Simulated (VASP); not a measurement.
# ScHg (Pm-3m) in VASP: notebook

The runs below take ScHg through single point, relaxation of cell and atoms, with PBEsol, BLYP+D3(BJ).

Program: VASP 6.6.1. These are calculated values, not measurements. Logs are shortened: lines on timing, memory, paths and dates and some standing lists are left out, and cuts for length are marked.

## (1) The cell of the first run

Symmetry: Pm-3m, No. 221, cubic system. Conventional cell: a = 3.465 Å, b = 3.465 Å, c = 3.465 Å, α = 90.00°, β = 90.00°, γ = 90.00°. Sc (site symmetry m-3m) has 8 Hg at 3.00 Å and 6 Sc at 3.47 Å within 4.0 Å. Hg (site symmetry m-3m) has 8 Sc at 3.00 Å and 6 Hg at 3.47 Å within 4.0 Å.

## (2) Single point, PBEsol

Contents of INCAR:

```
PREC = Accurate
ENCUT = 500
EDIFF = 1E-6
ISMEAR = 0
SIGMA = 0.05
LREAL = F
LASPH = T
NELM = 120
ALGO = Normal
ISIF = 2
LWAVE = F
LCHARG = T
GGA = PS
LELF = T
LVHAR = T
NBANDS = 18
GGA_COMPAT = F
```

Contents of KPOINTS:

```
regular mesh
0
Gamma
  6 6 6
```

Contents of POSCAR:

```
ScHg
1.0
    3.4650069359      0.0000000000      0.0000000000
    0.0000000000      3.4650069359      0.0000000000
    0.0000000000      0.0000000000      3.4650069359
Sc Hg
1 1
Direct
    0.5000000000      0.5000000000      0.5000000000
    0.0000000000      0.0000000000      0.0000000000
```

Potentials or basis: VASP PAW PBE potentials, release 64 (Sc_sv, Hg).

The run is started by

```console
cat potpaw_PBE.64/Sc_sv/POTCAR potpaw_PBE.64/Hg/POTCAR > POTCAR
mpirun -np 1 vasp_std > vasp.out
```

OUTCAR:

```text
PREC = Accurate
   ENCUT = 500
   EDIFF = 1E-6
   ISMEAR = 0
   LREAL = F
   LASPH = T
   NELM = 120
   ISIF = 2
   GGA = PS

 ion  position               nearest neighbor table
   1  0.500  0.500  0.500-   2 3.00   2 3.00   2 3.00   2 3.00   2 3.00   2 3.00   2 3.00   2 3.00

   2  0.000  0.000  0.000-   1 3.00   1 3.00   1 3.00   1 3.00   1 3.00   1 3.00   1 3.00   1 3.00

  LATTYP: Found a simple cubic cell.
 ALAT       =     3.4650069359

  Lattice vectors:

 A1 = (   3.4650069359,   0.0000000000,   0.0000000000)
 A2 = (   0.0000000000,   3.4650069359,   0.0000000000)
 A3 = (   0.0000000000,   0.0000000000,   3.4650069359)

Analysis of symmetry for initial positions (statically):
=====================================================================
 Subroutine PRICEL returns:
 Original cell was already a primitive cell.

 Routine SETGRP: Setting up the symmetry group for a
 simple cubic supercell.

 Subroutine GETGRP returns: Found 48 space group operations
 (whereof 48 operations were pure point group operations)
 out of a pool of 48 trial point group operations.

The static configuration has the point symmetry O_h .

Analysis of symmetry for dynamics (positions and initial velocities):
=====================================================================
 Subroutine PRICEL returns:
 Original cell was already a primitive cell.

 Routine SETGRP: Setting up the symmetry group for a
 simple cubic supercell.

 Subroutine GETGRP returns: Found 48 space group operations
 (whereof 48 operations were pure point group operations)
 out of a pool of 48 trial point group operations.

The dynamic configuration has the point symmetry O_h .

 Subroutine INISYM returns: Found 48 space group operations
 (whereof 48 operations are pure point group operations),
 and found     1 'primitive' translations

----------------------------------------------------------------------------------------

                                     Primitive cell

  volume of cell :      41.6018

  direct lattice vectors                    reciprocal lattice vectors
     3.465006936  0.000000000  0.000000000     0.288599711  0.000000000  0.000000000
     0.000000000  3.465006936  0.000000000     0.000000000  0.288599711  0.000000000
     0.000000000  0.000000000  3.465006936     0.000000000  0.000000000  0.288599711

  length of vectors
     3.465006936  3.465006936  3.465006936     0.288599711  0.288599711  0.288599711

  position of ions in fractional coordinates (direct lattice)
     0.500000000  0.500000000  0.500000000
     0.000000000  0.000000000  0.000000000

  ion indices of the primitive-cell ions
   primitive index   ion index
                 1           1
                 2           2

----------------------------------------------------------------------------------------

 KPOINTS: regular mesh

Automatic generation of k-mesh.
 Grid dimensions read from file:
 generate k-points for:    6    6    6

 Generating k-lattice:

  Cartesian coordinates                     Fractional coordinates (reciprocal lattice)
     0.048099952  0.000000000  0.000000000     0.166666667  0.000000000  0.000000000
     0.000000000  0.048099952  0.000000000     0.000000000  0.166666667  0.000000000
     0.000000000  0.000000000  0.048099952     0.000000000  0.000000000  0.166666667

  Length of vectors
     0.048099952  0.048099952  0.048099952

  Shift w.r.t. Gamma in fractional coordinates (k-lattice)
     0.000000000  0.000000000  0.000000000

 Subroutine IBZKPT returns following result:
 ===========================================

 Found     20 irreducible k-points:

 Following reciprocal coordinates:
            Coordinates               Weight
  0.000000  0.000000  0.000000      1.000000
  0.166667  0.000000  0.000000      6.000000
  0.333333  0.000000  0.000000      6.000000
  0.500000  0.000000  0.000000      3.000000
  0.166667  0.166667  0.000000     12.000000
  0.333333  0.166667  0.000000     24.000000
[... 12 lines left out ...]
  0.500000  0.500000  0.333333      6.000000
  0.500000  0.500000  0.500000      1.000000
   k-points           NKPTS =     20   k-points in BZ     NKDIM =     20   number of bands    NBANDS=     18
   number of dos      NEDOS =    301   number of ions     NIONS =      2
   total plane-waves  NPLWV =  21952
   dimension x,y,z NGX =    28 NGY =   28 NGZ =   28
   dimension x,y,z NGXF=    56 NGYF=   56 NGZF=   56
   ions per type =               1   1
   NGX,Y,Z   is equivalent  to a cutoff of  13.43, 13.43, 13.43 a.u.
   NGXF,Y,Z  is equivalent  to a cutoff of  26.87, 26.87, 26.87 a.u.
 SYSTEM =  unknown system
   PREC   = accura    normal or accurate (medium, high low for compatibility)
   ISTART =      0    job   : 0-new  1-cont  2-samecut
   ICHARG =      2    charge: 1-file 2-atom 10-const
   ISPIN  =      1    spin polarized calculation?
   LNONCOLLINEAR =      F non collinear calculations
   LSORBIT =      F    spin-orbit coupling
   LASPH  =      T    aspherical Exc in radial PAW
   ENCUT  =  500.0 eV  36.75 Ry    6.06 a.u.   6.32  6.32  6.32*2*pi/ulx,y,z
   NELM   =    120;   NELMIN=  2; NELMDL= -5     # of ELM steps
   EDIFF  = 0.1E-05   stopping-criterion for ELM
   LREAL  =      F    real-space projection
   EDIFFG = 0.1E-04   stopping-criterion for IOM
   NSW    =      0    number of steps for IOM
   IBRION =     -1    ionic relax: 0-MD 1-quasi-New 2-CG
   NFREE  =      0    steps in history (QN), initial steepest desc. (CG)
   ISIF   =      2    stress and relaxation
   ISYM   =      2    0-nonsym 1-usesym 2-fastsym
   POTIM  = 0.5000    time-step for ionic-motion
   TEBEG  =    0.0;   TEEND  =   0.0 temperature during run
   PSTRESS=    0.0 pullay stress
   NELECT =      23.0000    total number of electrons
   NUPDOWN=      -1.0000    fix difference up-down
   EMIN   =  10.00;   EMAX   =-10.00  energy-range for DOS
   EFERMI =   0.00;   METHOD = LEGACY
   ISMEAR =     0;   SIGMA  =   0.05  broadening in eV -4-tet -1-fermi 0-gaus
   EFERMI_NEDOS =   21; number of points for ismear=-14 and -15
   IALGO  =     38    algorithm
   IMIX   =      4    mixing-type and parameters
     AMIX     =   0.40;   BMIX     =  1.00
     AMIX_MAG =   1.60;   BMIX_MAG =  1.00
  volume/ion in A,a.u.               =      20.80       140.37
  Fermi-wavevector in a.u.,A,eV,Ry     =   1.343631  2.539094 24.563198  1.805344
  Thomas-Fermi vector in A             =   2.471689
   LORBIT       =      0    0 simple, 1 ext, 2 COOP (PROOUT), +10 PAW based schemes
   GGA     = PS    functional components
   LHFCALC =     F    Hartree Fock is set to
   AEXX    =    0.0000 exact exchange contribution
   IVDW    =     0    specifies the selected vdW correction
   LEPSILON=     F    determine dielectric tensor
   LRPA    =     F    only Hartree local field effects (RPA)
 non-spin polarized calculation
 Gauss-broadening in eV      SIGMA  =   0.05
  energy-cutoff  :      500.00
  volume of cell :       41.60
 maximum number of plane-waves:      1068
 NGX is ok and might be reduce to    28
   NGX = 13   NGY = 13   NGZ = 13

 number of electron      22.9999994 magnetization

 Free energy of the ion-electron system (eV)
  ---------------------------------------------------
  ext. energy  EPLUGINS =         0.00000000
  ---------------------------------------------------
  free energy    TOTEN  =        -8.27816106 eV

  energy without entropy =       -8.27368488  energy(sigma->0) =       -8.27592297

 E-fermi :   4.6214     XC(G=0): -11.2437

 val. band max:        4.5982493051   @ k =   0.1667   0.1667   0.0000
 cond. band min:       4.6495890025   @ k =   0.1667   0.1667   0.0000
 fundamental gap:      0.0513396974
 Fermi energy:         4.6213838778

 k-point     1 :       0.0000    0.0000    0.0000
  band No.  band energies     occupation
      1     -45.3241      2.00000
      2     -23.9834      2.00000
      3     -23.9834      2.00000
      4     -23.9834      2.00000
      5      -4.1748      2.00000
      6      -3.5270      2.00000
[... 10 lines left out ...]
     17       9.5342      0.00000
     18       9.5342      0.00000

 k-point     2 :       0.1667    0.0000    0.0000
  band No.  band energies     occupation
      1     -45.3215      2.00000
      2     -24.0172      2.00000
      3     -23.9812      2.00000
      4     -23.9812      2.00000
      5      -3.8081      2.00000
      6      -3.4778      2.00000
[... 10 lines left out ...]
     17      10.6822      0.00000
     18      10.6822      0.00000

 k-point     3 :       0.3333    0.0000    0.0000
  band No.  band energies     occupation
      1     -45.3163      2.00000
      2     -24.0841      2.00000
      3     -23.9770      2.00000
      4     -23.9770      2.00000
      5      -3.3762      2.00000
      6      -3.3746      2.00000
[... 10 lines left out ...]
     17      12.9148      0.00000
     18      12.9148      0.00000

 k-point     4 :       0.5000    0.0000    0.0000
  band No.  band energies     occupation
      1     -45.3137      2.00000
      2     -24.1171      2.00000
      3     -23.9748      2.00000
      4     -23.9748      2.00000
      5      -3.3236      2.00000
      6      -3.2423      2.00000
[... 291 lines left out ...]
      4     -24.0561      2.00000
      5      -3.3320      2.00000
      6      -3.2057      2.00000
[... 10 lines left out ...]
     17       8.2914      0.00000
     18      11.6369      0.00000

 k-point    19 :       0.5000    0.5000    0.3333
  band No.  band energies     occupation
      1     -45.2971      2.00000
      2     -24.0869      2.00000
      3     -24.0869      2.00000
      4     -24.0539      2.00000
      5      -3.3590      2.00000
      6      -3.2200      2.00000
[... 10 lines left out ...]
     17       8.6642      0.00000
     18      10.1521      0.00000

 k-point    20 :       0.5000    0.5000    0.5000
  band No.  band energies     occupation
      1     -45.2947      2.00000
      2     -24.0845      2.00000
      3     -24.0845      2.00000
      4     -24.0845      2.00000
      5      -3.2876      2.00000
      6      -3.2876      2.00000
[... 10 lines left out ...]
     17      10.0542      0.00000
     18      10.0542      0.00000

------------------------ aborting loop because EDIFF is reached ----------------------------------------

  FORCE on cell =-STRESS in cart. coord.  units (eV):
  Direction    XX          YY          ZZ          XY          YZ          ZX
  --------------------------------------------------------------------------------------
  -------------------------------------------------------------------------------------
  Total        0.0376128      0.0376128      0.0376128      0.0000000      0.0000000     -0.0000000
  in kB        1.4485508      1.4485508      1.4485508      0.0000000      0.0000000     -0.0000000
  external PRESSURE =       1.4485508 kB  Pullay stress =       0.0000000 kB

 VOLUME and BASIS-vectors are now :
 -----------------------------------------------------------------------------
  energy-cutoff  :      500.00
  volume of cell :       41.60
      direct lattice vectors                 reciprocal lattice vectors
     3.465006936  0.000000000  0.000000000     0.288599711  0.000000000  0.000000000
     0.000000000  3.465006936  0.000000000     0.000000000  0.288599711  0.000000000
     0.000000000  0.000000000  3.465006936     0.000000000  0.000000000  0.288599711

 POSITION                                       TOTAL-FORCE (eV/Angst)
 -----------------------------------------------------------------------------------
      1.73250      1.73250      1.73250         0.000000      0.000000      0.000000
      0.00000      0.00000      0.00000         0.000000      0.000000      0.000000
 -----------------------------------------------------------------------------------
    total drift:                                0.000000      0.000000      0.000000

  FREE ENERGIE OF THE ION-ELECTRON SYSTEM (eV)
  ---------------------------------------------------
  free  energy   TOTEN  =        -8.2781610597 eV

  energy  without entropy=       -8.2736848756  energy(sigma->0) =       -8.27592297
```

It used 28 s of CPU time on 1 thread of Intel Xeon 8259CL (shared host).

What came out:

```
Free energy            : -8.2782 eV
Pressure               : 0.1 GPa
Band gap on the k mesh : zero (an odd number of electrons rules out a gap without spin polarisation)
```

Levels at points of the mesh, in eV from the Fermi level:
| k point | band 8 | band 9 | band 10 | band 11 | band 12 | band 13 | band 14 | band 15 | band 16 | band 17 |
| --- | --- | --- | --- | --- | --- | --- | --- | --- | --- | --- |
| (0.00, 0.00, 0.00) | -7.28 | -7.28 | -7.28 | 0.23 | 0.23 | 2.42 | 2.42 | 2.42 | 4.91 | 4.91 |
| (0.50, 0.00, 0.00) | -7.50 | -7.19 | -5.17 | -4.02 | -0.13 | 0.71 | 0.71 | 2.20 | 3.12 | 10.04 |
| (0.50, 0.50, 0.00) | -7.63 | -6.76 | -4.18 | -1.10 | -1.10 | 0.50 | 2.00 | 2.00 | 2.91 | 4.21 |
| (0.50, 0.50, 0.50) | -6.74 | -6.74 | -1.92 | -1.92 | -1.92 | -0.93 | 2.97 | 2.97 | 5.43 | 5.43 |

Caveat: the PAW data sets were made with another functional, which shifts forces and pressure a little; spin-orbit coupling is left out, which moves the levels of the heavy elements.

## (3) Relaxation of cell and atoms, BLYP+D3(BJ)

This run uses another cell than the first one, of 21.07 Å³/atom.

Contents of INCAR:

```
  PREC = Accurate
  ENCUT = 500
  EDIFF = 1E-7
  ISMEAR = 0
  SIGMA = 0.05
  LREAL = F
  LASPH = T
  NELM = 120
  ALGO = Normal
  ISIF = 3
  LWAVE = F
  LCHARG = F
  GGA = B5
  ALDAX = 1.0
  AGGAX = 1.0
  AGGAC = 1.0
  ALDAC = 0.0
  IVDW = 12
  VDW_S6 = 1.0
  VDW_S8 = 2.6996
  VDW_A1 = 0.4298
  VDW_A2 = 4.2359
  IBRION = 2
  NSW = 50
  EDIFFG = -0.005
  GGA_COMPAT = F
  NELMIN = 4
```

Contents of KPOINTS:

```
Automatic mesh
0
Gamma
  6 6 6
```

Contents of POSCAR:

```
ScHg
1.0
    3.4800000000      0.0000000000      0.0000000000
    0.0000000000      3.4800000000      0.0000000000
    0.0000000000      0.0000000000      3.4800000000
Sc Hg
1 1
Direct
    0.5000000000      0.5000000000      0.5000000000
    0.0000000000      0.0000000000      0.0000000000
```

Potentials or basis: VASP PAW PBE potentials, release 64 (Sc_sv, Hg).

The run is started by

```console
cat potpaw_PBE.64/Sc_sv/POTCAR potpaw_PBE.64/Hg/POTCAR > POTCAR
mpirun -np 1 vasp_std > vasp.out
```

Wall time 2.5 min (1 thread of Intel Xeon 8259CL, shared host); peak memory 0.18 GiB.

Results (log left out):

* Free energy: -7.9476 eV
* Relaxed volume: 20.74 Å³/atom
* Relaxed cell: a = 3.461 Å, b = 3.461 Å, c = 3.461 Å, α = 90.00°, β = 90.00°, γ = 90.00°
* Space group after relaxing (to 0.1 Å): Pm-3m (No. 221)
* Energy gained by relaxing: 1.5 meV/atom
* Ionic steps: 3
* Pressure after relaxing: 0.0 GPa
* Band gap on the k mesh: zero (an odd number of electrons rules out a gap without spin polarisation)
* Dispersion energy per atom: -1.127 eV

Step by step:
| step | energy change (eV) | largest force (eV/Å) | pressure (GPa) | volume (Å³) |
| --- | --- | --- | --- | --- |
| 1 | 0.0000 | 0.0000 | -1.37 | 42.14 |
| 2 | -0.0017 | 0.0000 | 0.91 | 41.05 |
| 3 | -0.0029 | 0.0000 | -0.01 | 41.47 |

Final structure:
```
Sc Hg
1.0
     3.46139    0.00000    0.00000
     0.00000    3.46139    0.00000
     0.00000    0.00000    3.46139
Sc Hg
1 1
Direct
  0.50000 0.50000 0.50000
  0.00000 0.00000 0.00000
```

Levels at points of the mesh, in eV from the Fermi level:
```
           k point  band 9  band 10  band 11  band 12  band 13  band 14  band 15
(0.00, 0.00, 0.00)   -7.42    -7.42     0.21     0.21     2.25     2.25     2.25
(0.50, 0.00, 0.00)   -7.33    -5.23    -3.86    -0.14     0.60     0.60     2.03
(0.50, 0.50, 0.00)   -6.91    -4.28    -0.95    -0.95     0.51     1.86     1.86
(0.50, 0.50, 0.50)   -6.89    -1.92    -1.92    -1.92    -1.08     2.77     2.77
```

Caveat: the PAW data sets were made with another functional, which shifts forces and pressure a little; spin-orbit coupling is left out, which moves the levels of the heavy elements.
